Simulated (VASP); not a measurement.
# Settings for CdTe: self-consistent run

CdTe, slab, 6 atoms in the cell. PBE; PAW potentials Te, Cd (PBE set). VASP 6.6.1. The cell is changed on purpose: last atom moved by 0.05 Å along z.

Wanted: energy within 10 meV/atom; forces within 0.05 eV/Å.

What the run is for: forces; Accuracy asked: screening.

POSCAR:
```
CdTe
1.0
    4.5325544674      0.0000000000      0.0000000000
   -2.2662772337      3.9253073128      0.0000000000
    0.0000000000      0.0000000000     23.3268342574
Te Cd
3 3
Direct
    0.0000000000      0.0000000000      0.3215181200
    0.3333333300      0.6666666700      0.4801686800
    0.6666666700      0.3333333300      0.6388192400
    0.3333333300      0.6666666700      0.3611807600
    0.6666666700      0.3333333300      0.5198313200
    0.0000000000      0.0000000000      0.6806253300
```

The series start from Plane-wave cutoff (eV): 360; Smearing width (eV): 0.1; k-point mesh: 8 × 8 × 1; Precision mode (PREC): Accurate; Bands in all (NBANDS): 41; Density mixing: defaults. Each series keeps the choices made before it, and each single choice may use up half of a tolerance.

## Plane-wave cutoff (eV)

| Plane-wave cutoff (eV) | Energy less reference (meV/atom) | Forces, largest deviation (eV/Å) | SCF iterations | Time (s) |
|---|---|---|---|---|
| 280 | 3 | 0.004 | 45 | 109 |
| 320 | 1 | 0.001 | 52 | 146 |
| 360 | 1 | 0.013 | 32 | 88 |
| 410 | 1 | 0.002 | 41 | 164 |
| 500 | 0 | 0.002 | 41 | 241 |
| 620 (reference) | 0 | 0.000 | 39 | 328 |

Chosen: 280, the loosest value from which every tighter one stays within half of the tolerance.

## Smearing width (eV)

| Smearing width (eV) | Energy less reference (meV/atom) | Forces, largest deviation (eV/Å) | SCF iterations | Time (s) |
|---|---|---|---|---|
| 0.4 | 0 | 0.064 | 40 | 100 |
| 0.3 | -1 | 0.051 | 39 | 100 |
| 0.2 | 0 | 0.032 | 46 | 116 |
| 0.15 | 0 | 0.022 | 46 | 108 |
| 0.1 | 0 | 0.011 | 45 | 109 |
| 0.05 (reference) | 0 | 0.000 | 45 | 108 |

Chosen: 0.15.

These runs use the 8 × 8 × 1 mesh.

## k-point mesh

| k-point mesh | Energy less reference (meV/atom) | Forces, largest deviation (eV/Å) | SCF iterations | Time (s) |
|---|---|---|---|---|
| 3 × 3 × 1 | 54 | 0.189 | 38 | 49 |
| 4 × 4 × 1 | 11 | 0.106 | 43 | 56 |
| 5 × 5 × 1 | 2 | 0.050 | 40 | 64 |
| 6 × 6 × 1 | 0 | 0.021 | 49 | 98 |
| 8 × 8 × 1 | 0 | 0.021 | 46 | 108 |
| 9 × 9 × 1 | 0 | 0.020 | 40 | 109 |
| 11 × 11 × 1 | 0 | 0.002 | 41 | 148 |
| 13 × 13 × 1 (reference) | 0 | 0.000 | 43 | 221 |

Chosen: 6 × 6 × 1.

## Precision mode (PREC)

| Precision mode (PREC) | Energy less reference (meV/atom) | Forces, largest deviation (eV/Å) | SCF iterations | Time (s) |
|---|---|---|---|---|
| SingleN | -29 | 0.194 | 61 | 61 |
| Normal | -1 | 0.044 | 44 | 52 |
| Accurate (reference) | 0 | 0.000 | 49 | 98 |

Chosen: Accurate; the one before it in the list is off by more than half of the tolerance.

## Bands in all (NBANDS)

| Bands in all (NBANDS) | Energy less reference (meV/atom) | Forces, largest deviation (eV/Å) | SCF iterations | Time (s) |
|---|---|---|---|---|
| 28 | 0 | 0.001 | 44 | 71 |
| 29 | 0 | 0.001 | 54 | 90 |
| 31 | 0 | 0.002 | 39 | 72 |
| 33 | 0 | 0.004 | 53 | 108 |
| 41 | 0 | 0.002 | 49 | 98 |
| 55 (reference) | 0 | 0.000 | 43 | 121 |

Chosen: 28.

## Density mixing

| Density mixing | Energy less reference (meV/atom) | Forces, largest deviation (eV/Å) | SCF iterations | Time (s) |
|---|---|---|---|---|
| defaults | 0 | 0.000 | 44 | 71 |
| AMIN=0.01 | 0 | 0.000 | 36 | 59 |
| AMIX=0.2 AMIN=0.01 | 0 | 0.003 | 31 | 49 |
| BMIX=3.0 AMIN=0.01 | 0 | 0.000 | 54 | 82 |
| AMIX=0.1 BMIX=0.0001 | 0 | 0.001 | 44 | 70 |
| AMIX=0.4 AMIN=0.6 IMIX=2 | 0 | 0.001 | 66 | 130 |
| AMIX=0.6 | 0 | 0.001 | 43 | 77 |
| BMIX=0.0001 | no result | no result | 120 | 194 |

Chosen: defaults; AMIX=0.2 AMIN=0.01 would be accurate enough too and is faster here.

## All choices together

| Input | Energy less reference (meV/atom) | Forces, largest deviation (eV/Å) | Time (s) |
|---|---|---|---|
| the program's defaults (naive) | 14 | 0.144 | 12 |
| chosen settings | 3 | 0.033 | 71 |
| reference settings throughout | 0 | 0.000 | 798 |

The tolerance is met.

## The input

INCAR:
```
SYSTEM = CdTe
ALGO = Normal ; DIPOL = 0.5 0.5 0.500
EDIFF = 1E-6 ; ENCUT = 280
GGA = PE ; GGA_COMPAT = .False.
IDIPOL = 3 ; ISIF = 0
ISMEAR = 1 ; KPAR = 2
LASPH = .True. ; LCHARG = .False.
LDIPOL = .True. ; LREAL = .False.
LWAVE = .False. ; NBANDS = 28
NELM = 120 ; NELMDL = -8
PREC = Accurate ; SIGMA = 0.15
```

KPOINTS:
```
Automatic mesh
0
Gamma
  6 6 1
  0 0 0
```

Commands:
```
cat potpaw_PBE.64/Te/POTCAR potpaw_PBE.64/Cd/POTCAR > POTCAR
mpirun -np 2 vasp_std > vasp.out
```

The chosen input took VASP 6.6.1 71 s on 2 cores (Intel Xeon Platinum 8375C @ 2.90GHz (Ice Lake)), a shared host.

## An input that fails: damping step far too long

The electronic loop stops at its limit of 58 steps.

Changes against the starting input:
```
- ALGO = Normal
- NELM = 120
+ ALGO = Damped
+ NELM = 58
+ TIME = 4.0
```
